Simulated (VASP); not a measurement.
# CrAuS2 (R3m) in VASP: single point with PBEsol

Aim: the single point of CrAuS2 with PBEsol.

All numbers are computed with VASP 6.6.1; they aren't measurements. Logs are shortened: lines on timing, memory, paths and dates and some standing lists are left out, and cuts for length are marked.

### 1 The cell of the first run

Symmetry: R3m, No. 160, trigonal system. The conventional cell has a = 3.482 Å, b = 3.482 Å, c = 21.463 Å, α = 90.00°, β = 90.00°, γ = 120.00°. Within 3.1 Å of Cr (site symmetry 3m) lie 6 S at 2.37 to 2.38 Å. Within 3.1 Å of S (site symmetry 3m) lie 1 Au at 2.31 Å and 3 Cr at 2.38 Å. Within 3.0 Å of S (site symmetry 3m) lie 1 Au at 2.31 Å and 3 Cr at 2.37 Å. Within 3.0 Å of Au (site symmetry 3m) lie 2 S at 2.31 Å.

### 2 Single point, PBEsol, collinear spin, ferromagnetic start

The input, INCAR:

```
SYSTEM = CrAuS2
  ALGO = Normal
  EDIFF = 1E-7
  ENCUT = 520
  GGA = PS
  ISIF = 2
  ISMEAR = -1
  ISPIN = 2
  KPAR = 4
  LASPH = .True.
  LCHARG = .False.
  LMAXMIX = 4
  LORBIT = 11
  LREAL = .False.
  LWAVE = .False.
  MAGMOM = 3 3 0 0 0 0 0 0
  NBANDS = 49
  NELM = 150
  PREC = Accurate
  SIGMA = 0.05
```

The input, KPOINTS:

```
k-points
0
Gamma
  9 9 9
  0 0 0
```

The input, POSCAR:

```
CrAuS2
1.0
    1.7411500000     -3.0157602630      0.0000000000
    3.4823000000      0.0000000000      0.0000000000
    1.7411500000     -1.0052534210     14.3086666660
Cr S Au
2 4 2
Direct
    0.8333666660      0.8333666660      0.4999000010
    0.3333666660      0.3333666660      0.9999000000
    0.5298500000      0.5298500000      0.4104500000
    0.0298500000      0.0298500000      0.9104500000
    0.6373500000      0.6373500000      0.0879500000
    0.1373500000      0.1373500000      0.5879500000
    0.5836500000      0.5836500000      0.2490500000
    0.0836500000      0.0836500000      0.7490500000
```

Potentials or basis: VASP PAW PBE potentials, release 64 (Cr_pv, S, Au).

Run with:

```
$ cat potpaw_PBE.64/Cr_pv/POTCAR potpaw_PBE.64/S/POTCAR potpaw_PBE.64/Au/POTCAR > POTCAR
$ mpirun -np 4 vasp_std > vasp.out
```

OUTCAR:

```text
SYSTEM = CrAuS2
   EDIFF = 1E-7
   ENCUT = 520
   GGA = PS
   ISIF = 2
   ISMEAR = -1
   ISPIN = 2
   LASPH = .True.
   LORBIT = 11
   LREAL = .False.
   NELM = 150
   PREC = Accurate

 ion  position               nearest neighbor table
   1  0.833  0.833  0.500-   6 2.37   6 2.37   6 2.37   3 2.38   3 2.38   3 2.38
   2  0.333  0.333  1.000-   5 2.37   5 2.37   5 2.37   4 2.38   4 2.38   4 2.38
   3  0.530  0.530  0.410-   7 2.31   1 2.38   1 2.38   1 2.38
   4  0.030  0.030  0.910-   8 2.31   2 2.38   2 2.38   2 2.38
   5  0.637  0.637  0.088-   7 2.31   2 2.37   2 2.37   2 2.37
   6  0.137  0.137  0.588-   8 2.31   1 2.37   1 2.37   1 2.37
   7  0.584  0.584  0.249-   5 2.31   3 2.31
   8  0.084  0.084  0.749-   6 2.31   4 2.31

  LATTYP: Found a trigonal (rhomboedric) cell.
 ALAT       =    14.4492241840
 COS(alpha) =     0.9709588834

  Lattice vectors:

 A1 = (  -0.0000000000,   2.0105068420,  14.3086666660)
 A2 = (  -1.7411500000,  -1.0052534210,  14.3086666660)
 A3 = (   1.7411500000,  -1.0052534210,  14.3086666660)

Analysis of symmetry for initial positions (statically):
=====================================================================
 Subroutine PRICEL returns following result:

  LATTYP: Found a trigonal (rhomboedric) cell.
 ALAT       =     7.4314616997
 COS(alpha) =     0.8902122511
[... 12 lines left out ...]
 Subroutine GETGRP returns: Found  6 space group operations
 (whereof  6 operations were pure point group operations)
 out of a pool of 12 trial point group operations.

The static configuration has the point symmetry C_3v.

Analysis of symmetry for dynamics (positions and initial velocities):
=====================================================================
 Subroutine PRICEL returns following result:

  LATTYP: Found a trigonal (rhomboedric) cell.
 ALAT       =     7.4314616997
 COS(alpha) =     0.8902122511
[... 12 lines left out ...]
 Subroutine GETGRP returns: Found  6 space group operations
 (whereof  6 operations were pure point group operations)
 out of a pool of 12 trial point group operations.

The dynamic configuration has the point symmetry C_3v.

Analysis of structural, dynamic, and magnetic symmetry:
=====================================================================
 Subroutine PRICEL returns following result:

  LATTYP: Found a trigonal (rhomboedric) cell.
 ALAT       =     7.4314616997
 COS(alpha) =     0.8902122511
[... 12 lines left out ...]
 Subroutine GETGRP returns: Found  6 space group operations
 (whereof  6 operations were pure point group operations)
 out of a pool of 12 trial point group operations.

The overall configuration has the point symmetry C_3v.

 Subroutine INISYM returns: Found  6 space group operations
 (whereof  6 operations are pure point group operations),
 and found     2 'primitive' translations

----------------------------------------------------------------------------------------

                                     Primitive cell

  volume of cell :      75.1332

  direct lattice vectors                    reciprocal lattice vectors
    -1.741149998 -1.005253422 -7.154333319    -0.287166528 -0.165795673 -0.046591809
    -0.000000002  2.010506843 -7.154333347     0.000000000  0.331591344 -0.046591809
     1.741150002 -1.005253422 -7.154333319     0.287166528 -0.165795672 -0.046591809

  length of vectors
     7.431461700  7.431461728  7.431461700     0.334848647  0.334848646  0.334848647

  position of ions in fractional coordinates (direct lattice)
     0.666733335  0.666733335  0.666733332
     0.059700001  0.059700001  0.059700000
     0.274700000  0.274700000  0.274700000
     0.167300000  0.167300000  0.167300000

  ion indices of the primitive-cell ions
   primitive index   ion index
                 1           1
                 2           3
                 3           6
                 4           8

----------------------------------------------------------------------------------------

 KPOINTS: k-points

Automatic generation of k-mesh.
 Grid dimensions read from file:
 generate k-points for:    9    9    9

[... 46 lines left out ...]
   number of dos      NEDOS =    301   number of ions     NIONS =      8
   total plane-waves  NPLWV =  84672
   dimension x,y,z NGX =    28 NGY =   28 NGZ =  108
   dimension x,y,z NGXF=    56 NGYF=   56 NGZF=  216
   ions per type =               2   4   2
   NGX,Y,Z   is equivalent  to a cutoff of  13.37, 13.37, 12.43 a.u.
   NGXF,Y,Z  is equivalent  to a cutoff of  26.73, 26.73, 24.85 a.u.
 SYSTEM =  CrAuS2
   PREC   = accura    normal or accurate (medium, high low for compatibility)
   ISTART =      0    job   : 0-new  1-cont  2-samecut
   ICHARG =      2    charge: 1-file 2-atom 10-const
   ISPIN  =      2    spin polarized calculation?
   LNONCOLLINEAR =      F non collinear calculations
   LSORBIT =      F    spin-orbit coupling
   LASPH  =      T    aspherical Exc in radial PAW
   ENCUT  =  520.0 eV  38.22 Ry    6.18 a.u.   6.47  6.47 26.87*2*pi/ulx,y,z
   NELM   =    150;   NELMIN=  2; NELMDL= -5     # of ELM steps
   EDIFF  = 0.1E-06   stopping-criterion for ELM
   LREAL  =      F    real-space projection
   EDIFFG = 0.1E-05   stopping-criterion for IOM
   NSW    =      0    number of steps for IOM
   IBRION =     -1    ionic relax: 0-MD 1-quasi-New 2-CG
   NFREE  =      0    steps in history (QN), initial steepest desc. (CG)
   ISIF   =      2    stress and relaxation
   ISYM   =      2    0-nonsym 1-usesym 2-fastsym
   POTIM  = 0.5000    time-step for ionic-motion
   TEBEG  =    0.0;   TEEND  =   0.0 temperature during run
   PSTRESS=    0.0 pullay stress
   NELECT =      70.0000    total number of electrons
   NUPDOWN=      -1.0000    fix difference up-down
   EMIN   =  10.00;   EMAX   =-10.00  energy-range for DOS
   EFERMI =   0.00;   METHOD = LEGACY
   ISMEAR =    -1;   SIGMA  =   0.05  broadening in eV -4-tet -1-fermi 0-gaus
   EFERMI_NEDOS =   21; number of points for ismear=-14 and -15
   IALGO  =     38    algorithm
   IMIX   =      4    mixing-type and parameters
     AMIX     =   0.40;   BMIX     =  1.00
     AMIX_MAG =   1.60;   BMIX_MAG =  1.00
  volume/ion in A,a.u.               =      18.78       126.76
  Fermi-wavevector in a.u.,A,eV,Ry     =   1.269074  2.398201 21.912831  1.610548
  Thomas-Fermi vector in A             =   2.402134
   LORBIT       =     11    0 simple, 1 ext, 2 COOP (PROOUT), +10 PAW based schemes
   GGA     = PS    functional components
   LHFCALC =     F    Hartree Fock is set to
   AEXX    =    0.0000 exact exchange contribution
   IVDW    =     0    specifies the selected vdW correction
   LEPSILON=     F    determine dielectric tensor
   LRPA    =     F    only Hartree local field effects (RPA)
 spin polarized calculation
  energy-cutoff  :      520.00
  volume of cell :      150.27
 maximum number of plane-waves:      4094
 NGX is ok and might be reduce to    28
   NGX = 13   NGY = 13   NGZ = 53

 number of electron      70.0000020 magnetization       5.9964296

 Free energy of the ion-electron system (eV)
  ---------------------------------------------------
  ext. energy  EPLUGINS =         0.00000000
  ---------------------------------------------------
  free energy    TOTEN  =       -49.72555093 eV

  energy without entropy =      -49.72471043  energy(sigma->0) =      -49.72513068

 E-fermi :   5.9428     XC(G=0): -10.7377

 val. band max:        5.7552834689   @ k =  -0.1111   0.0000   0.1111
 cond. band min:       5.9945628734   @ k =   0.0000   0.0000   0.0000
 fundamental gap:      0.2392794045
 Fermi energy:         5.9427787900

 spin component 1

 k-point     1 :       0.0000    0.0000    0.0000
  band No.  band energies     occupation
      1     -38.2534      1.00000
      2     -38.2534      1.00000
      3     -38.2159      1.00000
      4     -38.2159      1.00000
      5     -38.2159      1.00000
      6     -38.2159      1.00000
[... 1189 lines left out ...]
     46      11.0833      0.00000
     47      11.6151      0.00000

 [... further k-points ...]

 spin component 2

 k-point     1 :       0.0000    0.0000    0.0000
  band No.  band energies     occupation
      1     -35.4991      1.00000
      2     -35.4991      1.00000
      3     -35.3835      1.00000
      4     -35.3835      1.00000
      5     -35.3835      1.00000
      6     -35.3835      1.00000
[... 1189 lines left out ...]
     46      11.4232      0.00000
     47      11.9684      0.00000

 [... further k-points ...]

 [bands above 47 left out]

------------------------ aborting loop because EDIFF is reached ----------------------------------------

  FORCE on cell =-STRESS in cart. coord.  units (eV):
  Direction    XX          YY          ZZ          XY          YZ          ZX
  --------------------------------------------------------------------------------------
  -------------------------------------------------------------------------------------
  Total       -1.6106448     -1.6106448     -4.0773764      0.0000000     -0.0000000     -0.0000000
  in kB      -17.1730795    -17.1730795    -43.4739622      0.0000000     -0.0000000     -0.0000000
  external PRESSURE =     -25.9400404 kB  Pullay stress =       0.0000000 kB

 VOLUME and BASIS-vectors are now :
 -----------------------------------------------------------------------------
  energy-cutoff  :      520.00
  volume of cell :      150.27
      direct lattice vectors                 reciprocal lattice vectors
     1.741150000 -3.015760263  0.000000000     0.000000000 -0.331591344 -0.023295905
     3.482300000  0.000000000  0.000000000     0.287166528  0.165795672 -0.023295905
     1.741150000 -1.005253421 14.308666666     0.000000000  0.000000000  0.069887714

 POSITION                                       TOTAL-FORCE (eV/Angst)
 -----------------------------------------------------------------------------------
      5.22345     -3.01576      7.15290         0.000000     -0.000000     -0.123307
      3.48230     -2.01051     14.30724         0.000000     -0.000000     -0.123307
      3.48230     -2.01051      5.87299        -0.000000      0.000000      0.094991
      1.74115     -1.00525     13.02733        -0.000000      0.000000      0.094991
      3.48230     -2.01051      1.25845        -0.000000     -0.000000     -0.013470
      1.74115     -1.00525      8.41278        -0.000000     -0.000000     -0.013470
      3.48230     -2.01051      3.56357         0.000000      0.000000      0.041786
      1.74115     -1.00525     10.71791         0.000000      0.000000      0.041786
 -----------------------------------------------------------------------------------
    total drift:                                0.000038     -0.000022      0.000918

  FREE ENERGIE OF THE ION-ELECTRON SYSTEM (eV)
  ---------------------------------------------------
  free  energy   TOTEN  =       -49.7255509313 eV

  energy  without entropy=      -49.7247104284  energy(sigma->0) =      -49.72513068

 total charge

# of ion       s       p       d       tot
------------------------------------------
    1        0.294   6.309   4.116  10.719
    2        0.294   6.309   4.116  10.719
    3        1.315   2.387   0.000   3.702
    4        1.315   2.387   0.000   3.702
    5        1.315   2.391   0.000   3.705
    6        1.315   2.391   0.000   3.705
    7        0.618   0.275   8.761   9.654
    8        0.618   0.275   8.761   9.654
--------------------------------------------------
tot          7.083  22.723  25.753  55.559

 magnetization (x)

# of ion       s       p       d       tot
------------------------------------------
    1        0.035   0.039   2.751   2.825
    2        0.035   0.039   2.751   2.825
    3       -0.003  -0.043   0.000  -0.046
    4       -0.003  -0.043   0.000  -0.046
    5       -0.004  -0.045   0.000  -0.049
    6       -0.004  -0.045   0.000  -0.049
    7        0.022   0.010  -0.007   0.025
    8        0.022   0.010  -0.007   0.025
--------------------------------------------------
tot          0.100  -0.078   5.488   5.509
```

It took 5.6 min on 4 MPI ranks of Intel Xeon Platinum 8488C (Sapphire Rapids), shared host; peak memory 0.97 GiB.

Results:

- Free energy: -49.7256 eV
- Pressure: -2.6 GPa
- Largest force: 0.123 eV/Å
- Band gap on the k mesh: 0.24 eV
- Net moment: 6.00 μB per cell
- Site moments: Cr +2.83; S -0.05; Au +0.03 μB
- Valence electrons inside the program's atomic spheres: Cr 10.72; S 3.70, 3.71 (each value once); Au 9.65

Forces on the atoms (eV/Å):
```
Cr   0.000  0.000 -0.123
Cr   0.000  0.000 -0.123
S    0.000  0.000  0.095
S    0.000  0.000  0.095
S    0.000  0.000 -0.013
S    0.000  0.000 -0.013
Au   0.000  0.000  0.042
Au   0.000  0.000  0.042
```

Stress tensor (GPa, compression positive):
```
-1.72  0.00  0.00
 0.00 -1.72  0.00
 0.00  0.00 -4.35
```

Levels at points of the mesh, in eV from the valence-band top:
Spin up:
| k point | band 35 | band 36 | band 37 | band 38 | band 39 | band 40 | band 41 | band 42 |
| --- | --- | --- | --- | --- | --- | --- | --- | --- |
| (0.00, 0.00, 0.00) | -0.76 | -0.76 | -0.09 | -0.09 | 2.20 | 2.20 | 2.67 | 2.67 |
Spin down:
| k point | band 29 | band 30 | band 31 | band 32 | band 33 | band 34 | band 35 | band 36 |
| --- | --- | --- | --- | --- | --- | --- | --- | --- |
| (0.00, 0.00, 0.00) | -0.74 | -0.74 | -0.06 | -0.06 | 0.24 | 1.11 | 1.11 | 1.12 |

Caveat: the PAW data sets were made with another functional, which shifts forces and pressure a little; spin-orbit coupling is left out, which moves the levels of the heavy elements; the run started ferromagnetic, and an antiferromagnetic order may lie lower in energy.
